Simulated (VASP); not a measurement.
# CaP2Ru2 (I4/mmm) in VASP: further runs

The runs below take CaP2Ru2 through single point, with PBEsol.

Everything below comes from runs of VASP 6.6.1. Logs are shortened: lines on timing, memory, paths and dates and some standing lists are left out, and cuts for length are marked.

## 1. The cell of the first run

It takes space group I4/mmm (No. 139, tetragonal). Conventional cell: a = 4.049 Å, b = 4.049 Å, c = 9.839 Å, α = 90.00°, β = 90.00°, γ = 90.00°. Ca (site symmetry 4/mmm) has 10 P at 3.15 to 3.60 Å and 8 Ru at 3.19 Å and 4 Ca at 4.05 Å within 4.1 Å. Within 3.2 Å of P (site symmetry 4mm) lie 4 Ru at 2.32 Å and 1 P at 2.63 Å and 4 Ca at 3.15 Å. Within 3.2 Å of Ru (site symmetry -4m2) lie 4 P at 2.32 Å and 4 Ru at 2.86 Å and 4 Ca at 3.19 Å.

## 2. Single point, PBEsol (16.13 Å³/atom)

INCAR

```
SYSTEM = CaP2Ru2
PREC = Accurate
ENCUT = 520
EDIFF = 1E-6
ISMEAR = 0
SIGMA = 0.1
LREAL = .FALSE.
LASPH = .TRUE.
NELM = 60
ALGO = Normal
ISIF = 2
LWAVE = .FALSE.
LCHARG = .FALSE.
GGA = PS
NBANDS = 32
```

KPOINTS

```
Automatic mesh
0
G
  12 12 12
  0 0 0
```

POSCAR

```
CaP2Ru2
1.0
   -2.0243320534      2.0243320534      4.9197055056
    2.0243320534     -2.0243320534      4.9197055056
    2.0243320534      2.0243320534     -4.9197055056
Ca P Ru
1 2 2
Direct
    0.0000000000      0.0000000000      0.0000000000
    0.6337817357      0.6337817357      0.0000000000
    0.3662182643      0.3662182643      0.0000000000
    0.7500000000      0.2500000000      0.5000000000
    0.2500000000      0.7500000000      0.5000000000
```

Potentials or basis: VASP PAW PBE potentials, release 64 (Ca_sv, P, Ru_pv).

Command:

```
$ cat potpaw_PBE.64/Ca_sv/POTCAR potpaw_PBE.64/P/POTCAR potpaw_PBE.64/Ru_pv/POTCAR > POTCAR
$ mpirun -np 1 vasp_std > vasp.out
```

OUTCAR:

```text
SYSTEM = CaP2Ru2
   PREC = Accurate
   ENCUT = 520
   EDIFF = 1E-6
   ISMEAR = 0
   LREAL = .FALSE.
   LASPH = .TRUE.
   NELM = 60
   ISIF = 2
   GGA = PS

 ion  position               nearest neighbor table
   1  0.000  0.000  0.000-   4 3.19   5 3.19   4 3.19   5 3.19   4 3.19   5 3.19   4 3.19   5 3.19

   2  0.634  0.634  0.000-   5 2.32   4 2.32   4 2.32   5 2.32   3 2.63
   3  0.366  0.366  0.000-   4 2.32   5 2.32   5 2.32   4 2.32   2 2.63
   4  0.750  0.250  0.500-   3 2.32   2 2.32   3 2.32   2 2.32   5 2.86   5 2.86   5 2.86   5 2.86
                             1 3.19   1 3.19   1 3.19   1 3.19
   5  0.250  0.750  0.500-   3 2.32   2 2.32   3 2.32   2 2.32   4 2.86   4 2.86   4 2.86   4 2.86
                             1 3.19   1 3.19   1 3.19   1 3.19

  LATTYP: Found a body centered tetragonal cell.
 ALAT       =     4.0486641068
 C/A-ratio  =     2.4302858305

  Lattice vectors:

 A1 = (  -2.0243320534,   2.0243320534,   4.9197055056)
 A2 = (   2.0243320534,  -2.0243320534,   4.9197055056)
 A3 = (   2.0243320534,   2.0243320534,  -4.9197055056)

Analysis of symmetry for initial positions (statically):
=====================================================================
 Subroutine PRICEL returns:
 Original cell was already a primitive cell.

 Routine SETGRP: Setting up the symmetry group for a
 body centered tetragonal supercell.

 Subroutine GETGRP returns: Found 16 space group operations
 (whereof 16 operations were pure point group operations)
 out of a pool of 16 trial point group operations.

The static configuration has the point symmetry D_4h.

Analysis of symmetry for dynamics (positions and initial velocities):
=====================================================================
 Subroutine PRICEL returns:
 Original cell was already a primitive cell.

 Routine SETGRP: Setting up the symmetry group for a
 body centered tetragonal supercell.

 Subroutine GETGRP returns: Found 16 space group operations
 (whereof 16 operations were pure point group operations)
 out of a pool of 16 trial point group operations.

The dynamic configuration has the point symmetry D_4h.

 Subroutine INISYM returns: Found 16 space group operations
 (whereof 16 operations are pure point group operations),
 and found     1 'primitive' translations

----------------------------------------------------------------------------------------

                                     Primitive cell

[... 97 lines left out ...]
   LREAL  =      F    real-space projection
   EDIFFG = 0.1E-04   stopping-criterion for IOM
   NSW    =      0    number of steps for IOM
   IBRION =     -1    ionic relax: 0-MD 1-quasi-New 2-CG
   NFREE  =      0    steps in history (QN), initial steepest desc. (CG)
   ISIF   =      2    stress and relaxation
   ISYM   =      2    0-nonsym 1-usesym 2-fastsym
   POTIM  = 0.5000    time-step for ionic-motion
   TEBEG  =    0.0;   TEEND  =   0.0 temperature during run
   PSTRESS=    0.0 pullay stress
   NELECT =      48.0000    total number of electrons
   NUPDOWN=      -1.0000    fix difference up-down
   EMIN   =  10.00;   EMAX   =-10.00  energy-range for DOS
   EFERMI =   0.00;   METHOD = LEGACY
   ISMEAR =     0;   SIGMA  =   0.10  broadening in eV -4-tet -1-fermi 0-gaus
   EFERMI_NEDOS =   21; number of points for ismear=-14 and -15
   IALGO  =     38    algorithm
   IMIX   =      4    mixing-type and parameters
     AMIX     =   0.40;   BMIX     =  1.00
     AMIX_MAG =   1.60;   BMIX_MAG =  1.00
  volume/ion in A,a.u.               =      16.13       108.84
  Fermi-wavevector in a.u.,A,eV,Ry     =   1.377107  2.602355 25.802414  1.896424
  Thomas-Fermi vector in A             =   2.502291
   LORBIT       =      0    0 simple, 1 ext, 2 COOP (PROOUT), +10 PAW based schemes
   GGA     = PS    functional components
   LHFCALC =     F    Hartree Fock is set to
   AEXX    =    0.0000 exact exchange contribution
   IVDW    =     0    specifies the selected vdW correction
   LEPSILON=     F    determine dielectric tensor
   LRPA    =     F    only Hartree local field effects (RPA)
 non-spin polarized calculation
 Gauss-broadening in eV      SIGMA  =   0.10
  energy-cutoff  :      520.00
  volume of cell :       80.64
 maximum number of plane-waves:      2194
   NGX = 21   NGY = 21   NGZ = 21

 number of electron      47.9999995 magnetization

 Free energy of the ion-electron system (eV)
  ---------------------------------------------------
  ext. energy  EPLUGINS =         0.00000000
  ---------------------------------------------------
  free energy    TOTEN  =       -38.85028207 eV

  energy without entropy =      -38.84263516  energy(sigma->0) =      -38.84645861

 E-fermi :   8.9779     XC(G=0): -11.7962

 val. band max:        8.9767085696   @ k =  -0.2500   0.2500   0.0833
 cond. band min:       9.0035105220   @ k =  -0.3333   0.1667   0.0833
 fundamental gap:      0.0268019524
 Fermi energy:         8.9779391982

 k-point     1 :       0.0000    0.0000    0.0000
  band No.  band energies     occupation
      1     -33.9263      2.00000
      2     -33.9263      2.00000
      3     -33.6357      2.00000
      4     -33.6357      2.00000
      5     -33.5753      2.00000
      6     -33.5006      2.00000
[... 829 lines left out ...]
     31      13.6010      0.00000
     32      13.8172      0.00000

 [... further k-points ...]

------------------------ aborting loop because EDIFF is reached ----------------------------------------

  FORCE on cell =-STRESS in cart. coord.  units (eV):
  Direction    XX          YY          ZZ          XY          YZ          ZX
  --------------------------------------------------------------------------------------
  -------------------------------------------------------------------------------------
  Total       -1.3816618     -1.3816618     -1.3647776      0.0000000      0.0000000      0.0000000
  in kB      -27.4504661    -27.4504661    -27.1150170      0.0000000      0.0000000      0.0000000
  external PRESSURE =     -27.3386497 kB  Pullay stress =       0.0000000 kB

 VOLUME and BASIS-vectors are now :
 -----------------------------------------------------------------------------
  energy-cutoff  :      520.00
  volume of cell :       80.64
      direct lattice vectors                 reciprocal lattice vectors
    -2.024332053  2.024332053  4.919705506     0.000000000  0.246995052  0.101632100
     2.024332053 -2.024332053  4.919705506     0.246995052  0.000000000  0.101632100
     2.024332053  2.024332053 -4.919705506     0.246995052  0.246995052  0.000000000

 POSITION                                       TOTAL-FORCE (eV/Angst)
 -----------------------------------------------------------------------------------
      0.00000      0.00000      0.00000        -0.000000     -0.000000      0.000000
      0.00000      0.00000      6.23604         0.000000      0.000000     -0.006757
      0.00000      0.00000      3.60337         0.000000      0.000000      0.006757
      0.00000      2.02433      2.45985        -0.000000     -0.000000     -0.000000
      2.02433      0.00000      2.45985        -0.000000     -0.000000     -0.000000
 -----------------------------------------------------------------------------------
    total drift:                               -0.000000     -0.000000      0.000000

  FREE ENERGIE OF THE ION-ELECTRON SYSTEM (eV)
  ---------------------------------------------------
  free  energy   TOTEN  =       -38.8502820677 eV

  energy  without entropy=      -38.8426351603  energy(sigma->0) =      -38.84645861
```

stdout:

```text
POSCAR found type information on POSCAR CaP Ru
 POSCAR found :  3 types and       5 ions
 scaLAPACK will be used
 -----------------------------------------------------------------------------
|                                                                             |
|                                                                             |
|     You enforced a specific xc type in the INCAR file but a different       |
|     I HOPE YOU KNOW WHAT YOU ARE DOING!                                     |
|                                                                             |
 -----------------------------------------------------------------------------

 LDA part: xc-table for (Slater+PW92), standard interpolation
 POSCAR, INCAR and KPOINTS ok, starting setup
 FFT: planning ... GRIDC
 FFT: planning ... GRID_SOFT
 FFT: planning ... GRID
 WAVECAR not read
 entering main loop
```

Run time: 6 min. Hardware: 1 thread of Intel Xeon Platinum 8488C (Sapphire Rapids), shared host; peak memory 0.53 GiB.

What came out:

```yaml
Free_energy: -38.8503 eV
Pressure: -2.7 GPa
Largest_force: 0.007 eV/Å
Band_gap_on_the_k_mesh: zero (bands 24 and 25 overlap by 2.28 eV)
```

Forces on the atoms (eV/Å):
```
Ca   0.000  0.000  0.000
P    0.000  0.000 -0.007
P    0.000  0.000  0.007
Ru   0.000  0.000  0.000
Ru   0.000  0.000  0.000
```

Levels at points of the mesh, in eV from the Fermi level:
```tsv
k point	band 20	band 21	band 22	band 23	band 24	band 25	band 26	band 27	band 28	band 29
(0.00, 0.00, 0.00)	-1.31	-1.30	-0.62	-0.39	-0.39	0.85	1.12	2.32	2.32	2.79
(0.50, 0.00, 0.00)	-2.65	-2.50	-2.48	-1.61	-0.74	0.84	2.08	2.15	3.01	3.73
(0.50, 0.50, 0.00)	-3.01	-2.66	-1.50	-1.12	-1.07	-0.81	0.76	1.19	1.47	4.52
(0.50, 0.50, 0.50)	-2.27	-0.58	-0.16	-0.16	0.31	1.12	1.78	2.75	3.39	3.52
```

Caveat: the PAW data sets were made with another functional, which shifts forces and pressure a little.

## 3. Single point, PBEsol (16.60 Å³/atom)

This run uses another cell than the first one, of 16.60 Å³/atom.

INCAR

```
  PREC = Accurate
  ENCUT = 520
  EDIFF = 1E-7
  ISMEAR = 0
  SIGMA = 0.1
  LREAL = False
  LASPH = True
  NELM = 60
  ALGO = Normal
  ISIF = 2
  LWAVE = False
  LCHARG = True
  GGA = PS
  LELF = True
  LVHAR = True
  NBANDS = 32
```

KPOINTS

```
Automatic mesh
0
Gamma
  12 12 12
```

POSCAR

```
CaP2Ru2
1.0
   -2.0304600454      2.0304600454      5.0324834426
    2.0304600454     -2.0304600454      5.0324834426
    2.0304600454      2.0304600454     -5.0324834426
Ca P Ru
1 2 2
Direct
    0.0000000000      0.0000000000      0.0000000000
    0.6368124974      0.6368124974      0.0000000000
    0.3631875026      0.3631875026      0.0000000000
    0.7500000000      0.2500000000      0.5000000000
    0.2500000000      0.7500000000      0.5000000000
```

Potentials or basis: VASP PAW PBE potentials, release 64 (Ca_sv, P, Ru_pv).

Command:

```
$ cat potpaw_PBE.64/Ca_sv/POTCAR potpaw_PBE.64/P/POTCAR potpaw_PBE.64/Ru_pv/POTCAR > POTCAR
$ mpirun -np 1 vasp_std > vasp.out
```

Run time: 7.2 min. Hardware: 1 thread of Intel Xeon Platinum 8488C (Sapphire Rapids), shared host; peak memory 0.61 GiB.

Results (log left out):

- Free energy: -38.7954 eV
- Pressure: -4.8 GPa
- Largest force: 0.006 eV/Å
- Band gap on the k mesh: zero (bands 24 and 25 overlap by 2.27 eV)

Forces on the atoms (eV/Å):
```
Ca   0.000  0.000  0.000
P    0.000  0.000  0.006
P    0.000  0.000 -0.006
Ru   0.000  0.000  0.000
Ru   0.000  0.000  0.000
```

Levels at points of the mesh, in eV from the Fermi level:
| k point | band 22 | band 23 | band 24 | band 25 | band 26 | band 27 |
| --- | --- | --- | --- | --- | --- | --- |
| (0.00, 0.00, 0.00) | -0.64 | -0.37 | -0.37 | 0.89 | 1.08 | 2.45 |
| (0.50, 0.00, 0.00) | -2.47 | -1.56 | -0.79 | 0.93 | 1.96 | 2.08 |
| (0.50, 0.50, 0.00) | -1.45 | -1.11 | -1.07 | -0.85 | 0.38 | 1.17 |
| (0.50, 0.50, 0.50) | -0.15 | -0.15 | 0.37 | 1.08 | 1.49 | 2.64 |

Caveat: the cell stands under tension; the PAW data sets were made with another functional, which shifts forces and pressure a little.

## 4. Single point, PBEsol (13.78 Å³/atom)

This run uses another cell than the first one, of 13.78 Å³/atom.

INCAR

```
SYSTEM = CaP2Ru2
  PREC = Accurate
  ENCUT = 520
  EDIFF = 1E-7
  ISMEAR = 0
  SIGMA = 0.1
  LREAL = .False.
  LASPH = .True.
  NELM = 80
  ALGO = Normal
  ISIF = 2
  LWAVE = .False.
  LCHARG = .False.
  GGA = PS
  NBANDS = 32
```

KPOINTS

```
regular mesh
0
Gamma
  12 12 12
  0 0 0
```

POSCAR

```
CaP2Ru2
1.0
   -1.9518787285      1.9518787285      4.5210821218
    1.9518787285     -1.9518787285      4.5210821218
    1.9518787285      1.9518787285     -4.5210821218
Ca P Ru
1 2 2
Direct
    0.0000000000      0.0000000000      0.0000000000
    0.6235239340      0.6235239340      0.0000000000
    0.3764760660      0.3764760660      0.0000000000
    0.7500000000      0.2500000000      0.5000000000
    0.2500000000      0.7500000000      0.5000000000
```

Command:

```
$ cat potpaw_PBE.64/Ca_sv/POTCAR potpaw_PBE.64/P/POTCAR potpaw_PBE.64/Ru_pv/POTCAR > POTCAR
$ mpirun -np 1 vasp_std > vasp.out
```

Wall time 14 min (1 thread of Intel Xeon 8259CL, shared host); peak memory 0.48 GiB.

The run converged. Its results:

| Item | Value |
| --- | --- |
| Free energy | -38.2541 eV |
| Pressure | 24.3 GPa |
| Largest force | 0.016 eV/Å |
| Band gap on the k mesh | zero (bands 24 and 25 overlap by 2.48 eV) |

Forces on the atoms (eV/Å):
```
Ca   0.000  0.000  0.000
P    0.000  0.000 -0.016
P    0.000  0.000  0.016
Ru   0.000  0.000  0.000
Ru   0.000  0.000  0.000
```

Stress tensor (GPa, compression positive):
```
24.37  0.00  0.00
 0.00 24.37  0.00
 0.00  0.00 24.22
```

Levels at points of the mesh, in eV from the Fermi level:
```tsv
k point	band 20	band 21	band 22	band 23	band 24	band 25	band 26	band 27	band 28	band 29
(0.00, 0.00, 0.00)	-1.83	-1.38	-0.51	-0.45	-0.45	0.51	1.53	1.92	1.92	3.80
(0.50, 0.00, 0.00)	-2.93	-2.72	-2.72	-1.96	-0.66	0.45	2.31	3.09	3.76	4.48
(0.50, 0.50, 0.00)	-3.03	-2.89	-1.78	-1.24	-1.12	-0.77	1.48	2.01	2.50	4.54
(0.50, 0.50, 0.50)	-2.89	-0.42	-0.15	-0.15	-0.01	1.53	3.27	3.35	3.46	3.70
```

Caveat: the cell stands under pressure; the PAW data sets were made with another functional, which shifts forces and pressure a little.

## 5. The runs side by side

```csv
cell,gap on the mesh (eV),pressure (GPa),largest force (eV/Å)
"a = 5.692 Å, angles 138.3, 138.3, 60.4°, 5 atoms, atomic positions A",none,-2.7,0.01
"a = 5.794 Å, angles 139.0, 139.0, 59.4°, 5 atoms, atomic positions B",none,-4.8,0.01
"a = 5.297 Å, angles 136.8, 136.8, 62.8°, 5 atoms, atomic positions C",none,24.3,0.02
```

Alike in all rows: task single point; level PBEsol; potentials or basis VASP PAW PBE potentials, release 64 (Ca_sv, P, Ru_pv); no spin polarisation; k mesh 12 × 12 × 12; cutoff (eV) 520; smearing gaussian 0.1 eV.

Caveats: the PAW data sets were made with another functional, which shifts forces and pressure a little; the cell stands under tension (at least some runs); the cell stands under pressure (at least some runs).

Absolute energies hang on the potentials; compare differences alone.

The gap in the log of VASP goes by the Fermi energy; the results here count the filled bands.